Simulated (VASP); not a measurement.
# CsLi2I3 (P-4m2) in VASP: settings compared, part 2 of 2

VASP 6.6.1. Earlier steps stand in the parts before.

## 3. Single point, PBEsol

File INCAR:

```
SYSTEM = CsLi2I3
PREC     = Accurate       ! precision mode
ENCUT    = 520            ! plane-wave cutoff, eV
EDIFF    = 1E-6           ! SCF threshold, eV
ISMEAR   = 0              ! smearing method
SIGMA    = 0.01           ! smearing width, eV
LREAL    = .FALSE.        ! projectors in reciprocal space
LASPH    = .TRUE.         ! aspherical terms in the spheres
NELM     = 60             ! most SCF steps
ALGO     = Normal         ! electronic algorithm
ISIF     = 2              ! what is computed and relaxed
LWAVE    = .FALSE.        ! write WAVECAR
LCHARG   = .TRUE.         ! write CHGCAR
GGA      = PS             ! functional
LELF     = .TRUE.         ! ELF
LVHAR    = .TRUE.       
NBANDS   = 27             ! bands
```

File KPOINTS:

```
regular mesh
0
G
  4 4 2
  0 0 0
```

File POSCAR:

```
CsLi2I3
1.0
    4.5868381079      0.0000000000      0.0000000000
    0.0000000000      4.5868381079      0.0000000000
    0.0000000000      0.0000000000     10.8874385158
Cs Li I
1 2 3
Direct
    0.5000000000      0.5000000000      0.5000000000
    0.5000000000      0.0000000000      0.1432526884
    0.0000000000      0.5000000000      0.8567473116
    0.0000000000      0.0000000000      0.2930882780
    0.0000000000      0.0000000000      0.7069117220
    0.5000000000      0.5000000000      0.0000000000
```

Potentials or basis: VASP PAW PBE potentials, release 64 (Cs_sv, Li_sv, I).

Started as:

```
$ cat potpaw_PBE.64/Cs_sv/POTCAR potpaw_PBE.64/Li_sv/POTCAR potpaw_PBE.64/I/POTCAR > POTCAR
$ mpirun -np 1 vasp_std > vasp.out
```

OUTCAR:

```text
SYSTEM = CsLi2I3
   PREC = Accurate
   ENCUT = 520
   EDIFF = 1E-6
   ISMEAR = 0
   LREAL = .FALSE.
   LASPH = .TRUE.
   NELM = 60
   ISIF = 2
   GGA = PS

 ion  position               nearest neighbor table
   1  0.500  0.500  0.500-
   2  0.500  0.000  0.143-   6 2.77   6 2.77   4 2.81   4 2.81
   3  0.000  0.500  0.857-   6 2.77   6 2.77   5 2.81   5 2.81
   4  0.000  0.000  0.293-   2 2.81   2 2.81
   5  0.000  0.000  0.707-   3 2.81   3 2.81
   6  0.500  0.500  0.000-   2 2.77   3 2.77   2 2.77   3 2.77

  LATTYP: Found a simple tetragonal cell.
 ALAT       =     4.5868381079
 C/A-ratio  =     2.3736260709

  Lattice vectors:

 A1 = (   4.5868381079,   0.0000000000,   0.0000000000)
 A2 = (   0.0000000000,   4.5868381079,   0.0000000000)
 A3 = (   0.0000000000,   0.0000000000,  10.8874385158)

Analysis of symmetry for initial positions (statically):
=====================================================================
 Subroutine PRICEL returns:
 Original cell was already a primitive cell.

 Routine SETGRP: Setting up the symmetry group for a
 simple tetragonal supercell.

 Subroutine GETGRP returns: Found  8 space group operations
 (whereof  8 operations were pure point group operations)
 out of a pool of 16 trial point group operations.

The static configuration has the point symmetry D_2d.

Analysis of symmetry for dynamics (positions and initial velocities):
=====================================================================
 Subroutine PRICEL returns:
 Original cell was already a primitive cell.

 Routine SETGRP: Setting up the symmetry group for a
 simple tetragonal supercell.

 Subroutine GETGRP returns: Found  8 space group operations
 (whereof  8 operations were pure point group operations)
 out of a pool of 16 trial point group operations.

The dynamic configuration has the point symmetry D_2d.

 Subroutine INISYM returns: Found  8 space group operations
 (whereof  8 operations are pure point group operations),
 and found     1 'primitive' translations

----------------------------------------------------------------------------------------

                                     Primitive cell

  volume of cell :     229.0617

  direct lattice vectors                    reciprocal lattice vectors
     4.586838108  0.000000000  0.000000000     0.218015107  0.000000000  0.000000000
     0.000000000  4.586838108  0.000000000     0.000000000  0.218015107  0.000000000
     0.000000000  0.000000000 10.887438516     0.000000000  0.000000000  0.091848969

  length of vectors
     4.586838108  4.586838108 10.887438516     0.218015107  0.218015107  0.091848969

  position of ions in fractional coordinates (direct lattice)
     0.500000000  0.500000000  0.500000000
     0.500000000  0.000000000  0.143252688
     0.000000000  0.500000000  0.856747312
     0.000000000  0.000000000  0.293088278
     0.000000000  0.000000000  0.706911722
     0.500000000  0.500000000  0.000000000

  ion indices of the primitive-cell ions
   primitive index   ion index
                 1           1
                 2           2
[... 33 lines left out ...]
  0.000000  0.000000  0.000000      1.000000
  0.250000  0.000000  0.000000      4.000000
  0.500000  0.000000  0.000000      2.000000
  0.250000  0.250000  0.000000      4.000000
  0.500000  0.250000  0.000000      4.000000
  0.500000  0.500000  0.000000      1.000000
  0.000000  0.000000  0.500000      1.000000
  0.250000  0.000000  0.500000      4.000000
  0.500000  0.000000  0.500000      2.000000
  0.250000  0.250000  0.500000      4.000000
  0.500000  0.250000  0.500000      4.000000
  0.500000  0.500000  0.500000      1.000000
   k-points           NKPTS =     12   k-points in BZ     NKDIM =     12   number of bands    NBANDS=     27
   number of dos      NEDOS =    301   number of ions     NIONS =      6
   total plane-waves  NPLWV = 108864
   dimension x,y,z NGX =    36 NGY =   36 NGZ =   84
   dimension x,y,z NGXF=    72 NGYF=   72 NGZF=  168
   ions per type =               1   2   3
   NGX,Y,Z   is equivalent  to a cutoff of  13.05, 13.05, 12.83 a.u.
   NGXF,Y,Z  is equivalent  to a cutoff of  26.10, 26.10, 25.65 a.u.
 SYSTEM =  CsLi2I3
   PREC   = accura    normal or accurate (medium, high low for compatibility)
   ISTART =      0    job   : 0-new  1-cont  2-samecut
   ICHARG =      2    charge: 1-file 2-atom 10-const
   ISPIN  =      1    spin polarized calculation?
   LNONCOLLINEAR =      F non collinear calculations
   LSORBIT =      F    spin-orbit coupling
   LASPH  =      T    aspherical Exc in radial PAW
   ENCUT  =  520.0 eV  38.22 Ry    6.18 a.u.   8.53  8.53 20.24*2*pi/ulx,y,z
   NELM   =     60;   NELMIN=  2; NELMDL= -5     # of ELM steps
   EDIFF  = 0.1E-05   stopping-criterion for ELM
   LREAL  =      F    real-space projection
   EDIFFG = 0.1E-04   stopping-criterion for IOM
   NSW    =      0    number of steps for IOM
   IBRION =     -1    ionic relax: 0-MD 1-quasi-New 2-CG
   NFREE  =      0    steps in history (QN), initial steepest desc. (CG)
   ISIF   =      2    stress and relaxation
   ISYM   =      2    0-nonsym 1-usesym 2-fastsym
   POTIM  = 0.5000    time-step for ionic-motion
   TEBEG  =    0.0;   TEEND  =   0.0 temperature during run
   PSTRESS=    0.0 pullay stress
   NELECT =      36.0000    total number of electrons
   NUPDOWN=      -1.0000    fix difference up-down
   EMIN   =  10.00;   EMAX   =-10.00  energy-range for DOS
   EFERMI =   0.00;   METHOD = LEGACY
   ISMEAR =     0;   SIGMA  =   0.01  broadening in eV -4-tet -1-fermi 0-gaus
   EFERMI_NEDOS =   21; number of points for ismear=-14 and -15
   IALGO  =     38    algorithm
   IMIX   =      4    mixing-type and parameters
     AMIX     =   0.40;   BMIX     =  1.00
     AMIX_MAG =   1.60;   BMIX_MAG =  1.00
  volume/ion in A,a.u.               =      38.18       257.63
  Fermi-wavevector in a.u.,A,eV,Ry     =   0.883469  1.669515 10.619593  0.780518
  Thomas-Fermi vector in A             =   2.004240
   LORBIT       =      0    0 simple, 1 ext, 2 COOP (PROOUT), +10 PAW based schemes
   GGA     = PS    functional components
   LHFCALC =     F    Hartree Fock is set to
   AEXX    =    0.0000 exact exchange contribution
   IVDW    =     0    specifies the selected vdW correction
   LEPSILON=     F    determine dielectric tensor
   LRPA    =     F    only Hartree local field effects (RPA)
 non-spin polarized calculation
 Gauss-broadening in eV      SIGMA  =   0.01
  energy-cutoff  :      520.00
  volume of cell :      229.06
 maximum number of plane-waves:      6208
 NGX is ok and might be reduce to    36
   NGX = 17   NGY = 17   NGZ = 41

 number of electron      36.0000006 magnetization

 Free energy of the ion-electron system (eV)
  ---------------------------------------------------
  ext. energy  EPLUGINS =         0.00000000
  ---------------------------------------------------
  free energy    TOTEN  =       -17.99737179 eV

  energy without entropy =      -17.99737179  energy(sigma->0) =      -17.99737179

 E-fermi :   0.4559     XC(G=0):  -7.5824

 val. band max:        0.4073352195   @ k =   0.0000   0.0000   0.0000
 cond. band min:       4.2915582604   @ k =   0.0000   0.0000   0.0000
 fundamental gap:      3.8842230409
 Fermi energy:         0.4559272551

 k-point     1 :       0.0000    0.0000    0.0000
  band No.  band energies     occupation
      1     -43.7072      2.00000
      2     -43.7070      2.00000
      3     -19.9025      2.00000
      4     -10.6385      2.00000
      5     -10.3831      2.00000
      6     -10.3221      2.00000
[... 349 lines left out ...]
     26       7.0369      0.00000
     27       9.1511      0.00000

------------------------ aborting loop because EDIFF is reached ----------------------------------------

  FORCE on cell =-STRESS in cart. coord.  units (eV):
  Direction    XX          YY          ZZ          XY          YZ          ZX
  --------------------------------------------------------------------------------------
  -------------------------------------------------------------------------------------
  Total       -0.8525570     -0.8525570     -0.9194494      0.0000000      0.0000000      0.0000000
  in kB       -5.9632289     -5.9632289     -6.4311092      0.0000000      0.0000000      0.0000000
  external PRESSURE =      -6.1191890 kB  Pullay stress =       0.0000000 kB

 VOLUME and BASIS-vectors are now :
 -----------------------------------------------------------------------------
  energy-cutoff  :      520.00
  volume of cell :      229.06
      direct lattice vectors                 reciprocal lattice vectors
     4.586838108  0.000000000  0.000000000     0.218015107  0.000000000  0.000000000
     0.000000000  4.586838108  0.000000000     0.000000000  0.218015107  0.000000000
     0.000000000  0.000000000 10.887438516     0.000000000  0.000000000  0.091848969

 POSITION                                       TOTAL-FORCE (eV/Angst)
 -----------------------------------------------------------------------------------
      2.29342      2.29342      5.44372         0.000000      0.000000      0.000000
      2.29342      0.00000      1.55965         0.000000     -0.000000      0.001423
      0.00000      2.29342      9.32778        -0.000000     -0.000000     -0.001423
      0.00000      0.00000      3.19098         0.000000     -0.000000      0.037445
      0.00000      0.00000      7.69646         0.000000     -0.000000     -0.037445
      2.29342      2.29342      0.00000         0.000000      0.000000      0.000000
 -----------------------------------------------------------------------------------
    total drift:                                0.000000      0.000000      0.000000

  FREE ENERGIE OF THE ION-ELECTRON SYSTEM (eV)
  ---------------------------------------------------
  free  energy   TOTEN  =       -17.9973717873 eV

  energy  without entropy=      -17.9973717873  energy(sigma->0) =      -17.99737179
```

It took 57 s on 1 thread of Intel Xeon Platinum 8259CL at 2.50GHz (Skylake/Cascade Lake), shared host; peak memory 0.34 GiB.

What came out:

```yaml
Free_energy: -17.9974 eV
Largest_force: 0.037 eV/Å
Band_gap_on_the_k_mesh: 3.88 eV
```

Forces in eV/Å, atoms in the order of the input:
```
Cs   0.000  0.000  0.000
Li   0.000  0.000  0.001
Li   0.000  0.000 -0.001
I    0.000  0.000  0.037
I    0.000  0.000 -0.037
I    0.000  0.000  0.000
```

Caveat: the cutoff is under 1.25 times the usual one of these potentials, so pressure, stress and relaxed cells hold a basis-set (Pulay) error; the PAW data sets were made with another functional, which shifts forces and pressure a little; spin-orbit coupling is left out, which moves the levels of the heavy elements.

## 4. Single point, r2SCAN

POSCAR is that of step 3.

File INCAR.step1:

```
SYSTEM = CsLi2I3
  PREC = Accurate
  ENCUT = 520
  ISMEAR = 0
  SIGMA = 0.01
  LREAL = .FALSE.
  LASPH = .TRUE.
  NELM = 60
  NBANDS = 27
  GGA = PE
  ALGO = Normal
  EDIFF = 1E-4
  LWAVE = .TRUE.
  LCHARG = .FALSE.
```

File INCAR.step2:

```
SYSTEM = CsLi2I3
  PREC = Accurate
  ENCUT = 520
  EDIFF = 1E-6
  ISMEAR = 0
  SIGMA = 0.01
  LREAL = .FALSE.
  LASPH = .TRUE.
  NELM = 60
  ALGO = Normal
  ISIF = 2
  LWAVE = .FALSE.
  LCHARG = .FALSE.
  METAGGA = R2SCAN
  LMIXTAU = .TRUE.
  NBANDS = 27
  ISTART = 1
```

KPOINTS is that of step 3.

Started as:

```
$ cat potpaw_PBE.64/Cs_sv/POTCAR potpaw_PBE.64/Li_sv/POTCAR potpaw_PBE.64/I/POTCAR > POTCAR
$ cp INCAR.step1 INCAR
$ mpirun -np 1 vasp_std > vasp.out
$ cp INCAR.step2 INCAR
$ mpirun -np 1 vasp_std > vasp.out
```

It took 4.9 min on 1 thread of Intel Xeon Platinum 8259CL at 2.50GHz (Skylake/Cascade Lake), shared host; peak memory 0.4 GiB.

The run converged. Its results:

| Property | Result |
| --- | --- |
| Free energy | -112.5910 eV |
| Largest force | 0.022 eV/Å |
| Band gap on the k mesh | 4.71 eV |

Forces in eV/Å, atoms in the order of the input:
```
Cs   0.000  0.000  0.000
Li   0.000  0.000 -0.022
Li   0.000  0.000  0.022
I    0.000  0.000 -0.016
I    0.000  0.000  0.016
I    0.000  0.000  0.000
```

Levels at points of the mesh, in eV from the valence-band top:
```
           k point  band 16  band 17  band 18  band 19  band 20  band 21
(0.00, 0.00, 0.00)    -0.09     0.00     0.00     4.71     4.85     4.88
(0.50, 0.00, 0.00)    -0.55    -0.49     0.00     5.08     5.74     6.74
(0.50, 0.50, 0.00)    -0.79    -0.79    -0.49     4.93     5.12     6.75
(0.00, 0.00, 0.50)    -0.47    -0.02    -0.02     4.83     5.17     5.44
(0.50, 0.00, 0.50)    -0.55    -0.32    -0.01     5.33     5.87     6.64
(0.50, 0.50, 0.50)    -0.84    -0.84    -0.58     5.66     5.74     5.76
```

Caveat: the cutoff is under 1.25 times the usual one of these potentials, so pressure, stress and relaxed cells hold a basis-set (Pulay) error; the PAW data sets were made with another functional, which shifts forces and pressure a little; spin-orbit coupling is left out, which moves the levels of the heavy elements. A k mesh can miss the band edges.
